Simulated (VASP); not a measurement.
# MgPd5 (P-62m) in VASP: a series of runs

Runs on MgPd5. Level: PBEsol+D4. Tasks: single point.

Everything below comes from runs of VASP 6.6.1. Logs are shortened: lines on timing, memory, paths and dates and some standing lists are left out, and cuts for length are marked.

### 1 The crystal as given

The structure is hexagonal, space group P-62m (No. 189). Conventional cell: a = 4.827 Å, b = 4.827 Å, c = 4.511 Å, α = 90.00°, β = 90.00°, γ = 120.00°. Around Mg (site symmetry -62m) lie 12 Pd at 2.78 to 2.79 Å. Pd (site symmetry m2m) has 10 Pd at 2.77 to 2.80 Å and 2 Mg at 2.78 Å as nearest neighbours. Pd (site symmetry -6) has 9 Pd at 2.77 to 2.79 Å and 3 Mg at 2.79 Å as nearest neighbours.

The cell comes from a database or a generator and needn't be the stable form of this composition.

### 2 Single point, PBEsol+D4

The input, INCAR:

```
SYSTEM = MgPd5
ALGO = Normal ; EDIFF = 1E-7
ENCUT = 520 ; GGA = PS
ISIF = 2 ; ISMEAR = -1
IVDW = 13 ; LASPH = .TRUE.
LCHARG = .FALSE. ; LREAL = .FALSE.
LWAVE = .FALSE. ; NBANDS = 35
NELM = 80 ; PREC = Accurate
SIGMA = 0.1
```

The input, KPOINTS:

```
k-points
0
G
  6 6 5
  0 0 0
```

The input, POSCAR:

```
MgPd5
1.0
    4.8267170000      0.0000000000      0.0000000000
   -2.4133580000      4.1800590000      0.0000000000
    0.0000000000      0.0000000000      4.5107020000
Mg Pd
1 5
Direct
    0.0000000000      0.0000000000      0.5000000000
    0.6647850000      0.6647850000      0.0000000000
    0.3333333333      0.6666666667      0.5000000000
    0.0000000000      0.3352150000      0.0000000000
    0.3352150000      0.0000000000      0.0000000000
    0.6666666667      0.3333333333      0.5000000000
```

Potentials or basis: VASP PAW PBE potentials, release 64 (Mg, Pd).

Started as:

```bash
> cat potpaw_PBE.64/Mg/POTCAR potpaw_PBE.64/Pd/POTCAR > POTCAR
> mpirun -np 1 vasp_std > vasp.out
```

OUTCAR:

```text
SYSTEM = MgPd5
   EDIFF = 1E-7
   ENCUT = 520
   GGA = PS
   ISIF = 2
   ISMEAR = -1
   IVDW = 13
   LASPH = .TRUE.
   LREAL = .FALSE.
   NELM = 80
   PREC = Accurate

 ion  position               nearest neighbor table
   1  0.000  0.000  0.500-   4 2.78   4 2.78   2 2.78   2 2.78   5 2.78   5 2.78   3 2.79   6 2.79
                             3 2.79   6 2.79   6 2.79   3 2.79
   2  0.665  0.665  0.000-   6 2.77   6 2.77   3 2.77   3 2.77   1 2.78   1 2.78   5 2.78   5 2.78
                             4 2.78   4 2.78   4 2.80   5 2.80
   3  0.333  0.667  0.500-   5 2.77   5 2.77   4 2.77   4 2.77   2 2.77   2 2.77   6 2.79   1 2.79
                             1 2.79   6 2.79   6 2.79   1 2.79
   4  0.000  0.335  0.000-   3 2.77   3 2.77   6 2.77   6 2.77   1 2.78   1 2.78   5 2.78   2 2.78
                             5 2.78   2 2.78   2 2.80   5 2.80
   5  0.335  0.000  0.000-   3 2.77   3 2.77   6 2.77   6 2.77   1 2.78   1 2.78   2 2.78   4 2.78
                             2 2.78   4 2.78   4 2.80   2 2.80
   6  0.667  0.333  0.500-   2 2.77   2 2.77   5 2.77   5 2.77   4 2.77   4 2.77   3 2.79   1 2.79
                             1 2.79   3 2.79   3 2.79   1 2.79

  LATTYP: Found a hexagonal cell.
 ALAT       =     4.8267170000
 C/A-ratio  =     0.9345279618

  Lattice vectors:

 A1 = (   4.8267170000,   0.0000000000,   0.0000000000)
 A2 = (  -2.4133580000,   4.1800590000,   0.0000000000)
 A3 = (   0.0000000000,   0.0000000000,   4.5107020000)

Analysis of symmetry for initial positions (statically):
=====================================================================
 Subroutine PRICEL returns:
 Original cell was already a primitive cell.

 Routine SETGRP: Setting up the symmetry group for a
 hexagonal supercell.

 Subroutine GETGRP returns: Found 12 space group operations
 (whereof 12 operations were pure point group operations)
 out of a pool of 24 trial point group operations.

The static configuration has the point symmetry D_3h.

Analysis of symmetry for dynamics (positions and initial velocities):
=====================================================================
 Subroutine PRICEL returns:
 Original cell was already a primitive cell.

 Routine SETGRP: Setting up the symmetry group for a
 hexagonal supercell.

 Subroutine GETGRP returns: Found 12 space group operations
 (whereof 12 operations were pure point group operations)
 out of a pool of 24 trial point group operations.

The dynamic configuration has the point symmetry D_3h.

 Subroutine INISYM returns: Found 12 space group operations
 (whereof 12 operations are pure point group operations),
 and found     1 'primitive' translations

----------------------------------------------------------------------------------------

                                     Primitive cell

  volume of cell :      91.0078

  direct lattice vectors                    reciprocal lattice vectors
     4.826717000  0.000000000  0.000000000     0.207180160  0.119615512  0.000000000
    -2.413358000  4.180059000  0.000000000     0.000000000  0.239231073  0.000000000
     0.000000000  0.000000000  4.510702000     0.000000000  0.000000000  0.221694982

  length of vectors
     4.826717000  4.826716283  4.510702000     0.239231038  0.239231073  0.221694982

  position of ions in fractional coordinates (direct lattice)
     0.000000000  0.000000000  0.500000000
     0.664785000  0.664785000  0.000000000
     0.333333333  0.666666667  0.500000000
     0.000000000  0.335215000  0.000000000
     0.335215000  0.000000000  0.000000000
     0.666666667  0.333333333  0.500000000

  ion indices of the primitive-cell ions
   primitive index   ion index
                 1           1
                 2           2
                 3           3
                 4           4
                 5           5
                 6           6

----------------------------------------------------------------------------------------

 KPOINTS: k-points

Automatic generation of k-mesh.
 Grid dimensions read from file:
 generate k-points for:    6    6    5

 Generating k-lattice:

  Cartesian coordinates                     Fractional coordinates (reciprocal lattice)
     0.034530027  0.019935919  0.000000000     0.166666667  0.000000000  0.000000000
     0.000000000  0.039871846  0.000000000     0.000000000  0.166666667  0.000000000
     0.000000000  0.000000000  0.044338996     0.000000000  0.000000000  0.200000000

  Length of vectors
     0.039871840  0.039871846  0.044338996

  Shift w.r.t. Gamma in fractional coordinates (k-lattice)
     0.000000000  0.000000000  0.000000000

 Subroutine IBZKPT returns following result:
 ===========================================

 Found     21 irreducible k-points:

 Following reciprocal coordinates:
            Coordinates               Weight
  0.000000  0.000000  0.000000      1.000000
  0.166667  0.000000  0.000000      6.000000
  0.333333 -0.000000  0.000000      6.000000
  0.500000 -0.000000  0.000000      3.000000
  0.166667  0.166667  0.000000      6.000000
  0.333333  0.166667  0.000000     12.000000
[... 13 lines left out ...]
  0.333333  0.166667  0.400000     24.000000
  0.333333  0.333333  0.400000      4.000000
   k-points           NKPTS =     21   k-points in BZ     NKDIM =     21   number of bands    NBANDS=     35
   number of dos      NEDOS =    301   number of ions     NIONS =      6
   total plane-waves  NPLWV =  46656
   dimension x,y,z NGX =    36 NGY =   36 NGZ =   36
   dimension x,y,z NGXF=    72 NGYF=   72 NGZF=   72
   ions per type =               1   5
   NGX,Y,Z   is equivalent  to a cutoff of  12.40, 12.40, 13.27 a.u.
   NGXF,Y,Z  is equivalent  to a cutoff of  24.80, 24.80, 26.54 a.u.
 SYSTEM =  MgPd5
   PREC   = accura    normal or accurate (medium, high low for compatibility)
   ISTART =      0    job   : 0-new  1-cont  2-samecut
   ICHARG =      2    charge: 1-file 2-atom 10-const
   ISPIN  =      1    spin polarized calculation?
   LNONCOLLINEAR =      F non collinear calculations
   LSORBIT =      F    spin-orbit coupling
   LASPH  =      T    aspherical Exc in radial PAW
   ENCUT  =  520.0 eV  38.22 Ry    6.18 a.u.   8.97  8.97  8.39*2*pi/ulx,y,z
   NELM   =     80;   NELMIN=  2; NELMDL= -5     # of ELM steps
   EDIFF  = 0.1E-06   stopping-criterion for ELM
   LREAL  =      F    real-space projection
   EDIFFG = 0.1E-05   stopping-criterion for IOM
   NSW    =      0    number of steps for IOM
   IBRION =     -1    ionic relax: 0-MD 1-quasi-New 2-CG
   NFREE  =      0    steps in history (QN), initial steepest desc. (CG)
   ISIF   =      2    stress and relaxation
   ISYM   =      2    0-nonsym 1-usesym 2-fastsym
   POTIM  = 0.5000    time-step for ionic-motion
   TEBEG  =    0.0;   TEEND  =   0.0 temperature during run
   PSTRESS=    0.0 pullay stress
   NELECT =      52.0000    total number of electrons
   NUPDOWN=      -1.0000    fix difference up-down
   EMIN   =  10.00;   EMAX   =-10.00  energy-range for DOS
   EFERMI =   0.00;   METHOD = LEGACY
   ISMEAR =    -1;   SIGMA  =   0.10  broadening in eV -4-tet -1-fermi 0-gaus
   EFERMI_NEDOS =   21; number of points for ismear=-14 and -15
   IALGO  =     38    algorithm
   IMIX   =      4    mixing-type and parameters
     AMIX     =   0.40;   BMIX     =  1.00
     AMIX_MAG =   1.60;   BMIX_MAG =  1.00
  volume/ion in A,a.u.               =      15.17       102.36
  Fermi-wavevector in a.u.,A,eV,Ry     =   1.358469  2.567135 25.108718  1.845439
  Thomas-Fermi vector in A             =   2.485300
   LORBIT       =      0    0 simple, 1 ext, 2 COOP (PROOUT), +10 PAW based schemes
   GGA     = PS    functional components
   LHFCALC =     F    Hartree Fock is set to
   AEXX    =    0.0000 exact exchange contribution
   IVDW    =    13    specifies the selected vdW correction
   LEPSILON=     F    determine dielectric tensor
   LRPA    =     F    only Hartree local field effects (RPA)
 non-spin polarized calculation
  energy-cutoff  :      520.00
  volume of cell :       91.01
 maximum number of plane-waves:      2475
 NGX is ok and might be reduce to    36
   NGX = 17   NGY = 17   NGZ = 17

 number of electron      52.0000016 magnetization

 Free energy of the ion-electron system (eV)
  ---------------------------------------------------
  ext. energy  EPLUGINS =         0.00000000
  ---------------------------------------------------
  free energy    TOTEN  =       -33.48689806 eV

  energy without entropy =      -33.28015000  energy(sigma->0) =      -33.38352403

 E-fermi :   8.3131     XC(G=0): -12.6345

 val. band max:        8.3101294123   @ k =   0.3333   0.1667   0.0000
 cond. band min:       8.3292012550   @ k =   0.5000  -0.0000   0.0000
 fundamental gap:      0.0190718428
 Fermi energy:         8.3130835728

 k-point     1 :       0.0000    0.0000    0.0000
  band No.  band energies     occupation
      1       1.1652      2.00000
      2       3.4263      2.00000
      3       4.1515      2.00000
      4       4.1515      2.00000
      5       4.5546      2.00000
      6       4.5623      2.00000
[... 27 lines left out ...]
     34      14.6344      0.00000
     35      18.8668      0.00000

 k-point     2 :       0.1667    0.0000    0.0000
  band No.  band energies     occupation
      1       1.4438      2.00000
      2       3.5818      2.00000
      3       4.1133      2.00000
      4       4.2131      2.00000
      5       4.2451      2.00000
      6       4.4186      2.00000
[... 27 lines left out ...]
     34      16.2144      0.00000
     35      17.6406      0.00000

 k-point     3 :       0.3333   -0.0000    0.0000
  band No.  band energies     occupation
      1       2.2209      2.00000
      2       3.7078      2.00000
      3       3.9693      2.00000
      4       4.0500      2.00000
      5       4.1179      2.00000
      6       4.4376      2.00000
[... 27 lines left out ...]
     34      16.8914      0.00000
     35      17.3171      0.00000

 k-point     4 :       0.5000   -0.0000    0.0000
  band No.  band energies     occupation
      1       3.2396      2.00000
      2       3.2859      2.00000
      3       3.5690      2.00000
      4       4.0217      2.00000
      5       4.2209      2.00000
      6       4.3004      2.00000
[... 27 lines left out ...]
     34      17.0624      0.00000
     35      17.1994      0.00000

 k-point     5 :       0.1667    0.1667    0.0000
  band No.  band energies     occupation
      1       1.9695      2.00000
      2       3.7906      2.00000
      3       3.9830      2.00000
      4       4.1018      2.00000
      5       4.1100      2.00000
      6       4.3111      2.00000
[... 524 lines left out ...]
 k-point    19 :       0.1667    0.1667    0.4000
  band No.  band energies     occupation
      1       3.0843      2.00000
      2       3.7527      2.00000
      3       3.8831      2.00000
      4       3.9571      2.00000
      5       4.2047      2.00000
      6       4.2498      2.00000
[... 27 lines left out ...]
     34      16.9946      0.00000
     35      17.5476      0.00000

 k-point    20 :       0.3333    0.1667    0.4000
  band No.  band energies     occupation
      1       3.4491      2.00000
      2       3.6569      2.00000
      3       3.7954      2.00000
      4       3.8382      2.00000
      5       4.0781      2.00000
      6       4.3108      2.00000
[... 27 lines left out ...]
     34      17.8758      0.00000
     35      19.2300      0.00000

 k-point    21 :       0.3333    0.3333    0.4000
  band No.  band energies     occupation
      1       3.4050      2.00000
      2       3.7401      2.00000
      3       3.7401      2.00000
      4       3.7531      2.00000
      5       4.0868      2.00000
      6       4.0869      2.00000
[... 27 lines left out ...]
     34      18.0578      0.00000
     35      18.9155      0.00000

------------------------ aborting loop because EDIFF is reached ----------------------------------------

  DFT-D4 for vdW energy calculation

  Edisp (eV):   -1.40378

  FORCE on cell =-STRESS in cart. coord.  units (eV):
  Direction    XX          YY          ZZ          XY          YZ          ZX
  --------------------------------------------------------------------------------------
  -------------------------------------------------------------------------------------
  Total      -3.74021    -3.74021    -2.99823    -0.00000    -0.00000    -0.00000
  in kB     -65.84589   -65.84587   -52.78342    -0.00001    -0.00000    -0.00000
  external pressure =      -61.49 kB  Pullay stress =        0.00 kB

 VOLUME and BASIS-vectors are now :
 -----------------------------------------------------------------------------
  energy-cutoff  :      520.00
  volume of cell :       91.01
      direct lattice vectors                 reciprocal lattice vectors
     4.826717000  0.000000000  0.000000000     0.207180160  0.119615512  0.000000000
    -2.413358000  4.180059000  0.000000000     0.000000000  0.239231073  0.000000000
     0.000000000  0.000000000  4.510702000     0.000000000  0.000000000  0.221694982

 POSITION                                       TOTAL-FORCE (eV/Angst)
 -----------------------------------------------------------------------------------
      0.00000      0.00000      2.25535        -0.000000      0.000000     -0.000000
      1.60436      2.77884      0.00000        -0.077223     -0.133754     -0.000000
      0.00000      2.78671      2.25535        -0.000000      0.000000     -0.000000
     -0.80899      1.40122      0.00000        -0.077223      0.133754      0.000000
      1.61799      0.00000      0.00000         0.154446      0.000000      0.000000
      2.41336      1.39335      2.25535        -0.000000      0.000000     -0.000000
 -----------------------------------------------------------------------------------
    total drift:                               -0.000001      0.000001     -0.000000

  FREE ENERGIE OF THE ION-ELECTRON SYSTEM (eV)
  ---------------------------------------------------
  free  energy   TOTEN  =       -34.8906791139 eV

  energy  without entropy=      -34.6839310612  energy(sigma->0) =      -34.78730509
```

Wall time 40 s (1 thread of AMD EPYC 9R45 (Zen 5), shared host); peak memory 0.2 GiB.

Results:

| Quantity | Value |
| --- | --- |
| Free energy | -34.8907 eV |
| Pressure | -6.1 GPa |
| Largest force | 0.154 eV/Å |
| Band gap on the k mesh | none (metal or under the smearing width) |
| Dispersion energy per atom | -0.234 eV |

Forces on the atoms (eV/Å):
```
Mg   0.000  0.000  0.000
Pd  -0.077 -0.134  0.000
Pd   0.000  0.000  0.000
Pd  -0.077  0.134  0.000
Pd   0.154  0.000  0.000
Pd   0.000  0.000  0.000
```

Stress tensor (GPa, compression positive):
```
-6.58  0.00  0.00
 0.00 -6.58  0.00
 0.00  0.00 -5.28
```

Caveat: the PAW data sets were made with another functional, which shifts forces and pressure a little; pairwise dispersion overbinds metals, which lowers pressure and volume.

### 3 Single point, PBEsol+D4

The input, INCAR:

```
SYSTEM = MgPd5
PREC     = Accurate       ! precision mode
ENCUT    = 520            ! plane-wave cutoff, eV
EDIFF    = 1E-7           ! SCF threshold, eV
ISMEAR   = -1             ! smearing method
SIGMA    = 0.1            ! smearing width, eV
LREAL    = .False.        ! projectors in reciprocal space
LASPH    = .True.         ! aspherical terms in the spheres
NELM     = 100            ! most SCF steps
ALGO     = Normal         ! electronic algorithm
ISIF     = 2              ! what is computed and relaxed
LWAVE    = .False.        ! write WAVECAR
LCHARG   = .False.        ! write CHGCAR
GGA      = PS             ! functional
IVDW     = 13             ! dispersion correction
NBANDS   = 35             ! bands
```

The input, KPOINTS:

```
regular mesh
0
Gamma
  7 7 6
  0 0 0
```

POSCAR is that of step 2.

Potentials or basis: VASP PAW PBE potentials, release 64 (Mg, Pd).

Started as:

```bash
> cat potpaw_PBE.64/Mg/POTCAR potpaw_PBE.64/Pd/POTCAR > POTCAR
> mpirun -np 1 vasp_std > vasp.out
```

It took 61 s on 1 thread of AMD EPYC 9R45 (Zen 5), shared host; peak memory 0.22 GiB.

The run converged. Its results:

| Quantity | Value |
| --- | --- |
| Free energy | -34.8807 eV |
| Pressure | -6.1 GPa |
| Largest force | 0.167 eV/Å |
| Band gap on the k mesh | none (metal or under the smearing width) |
| Dispersion energy per atom | -0.234 eV |

Forces in eV/Å, atoms in the order of the input:
```
Mg   0.000  0.000  0.000
Pd  -0.084 -0.145  0.000
Pd   0.000  0.000  0.000
Pd  -0.084  0.145  0.000
Pd   0.167  0.000  0.000
Pd   0.000  0.000  0.000
```

Stress tensor (GPa, compression positive):
```
-6.42  0.00  0.00
 0.00 -6.42  0.00
 0.00  0.00 -5.45
```

Levels at points of the mesh, in eV from the Fermi level:
| k point | band 23 | band 24 | band 25 | band 26 | band 27 | band 28 | band 29 | band 30 |
| --- | --- | --- | --- | --- | --- | --- | --- | --- |
| (0.00, 0.00, 0.00) | -0.73 | -0.37 | -0.18 | -0.18 | 0.66 | 4.37 | 4.37 | 4.62 |
| (0.00, 0.00, 0.50) | -0.78 | -0.78 | -0.24 | -0.24 | -0.11 | 4.85 | 4.85 | 6.24 |

Caveat: the PAW data sets were made with another functional, which shifts forces and pressure a little; pairwise dispersion overbinds metals, which lowers pressure and volume.
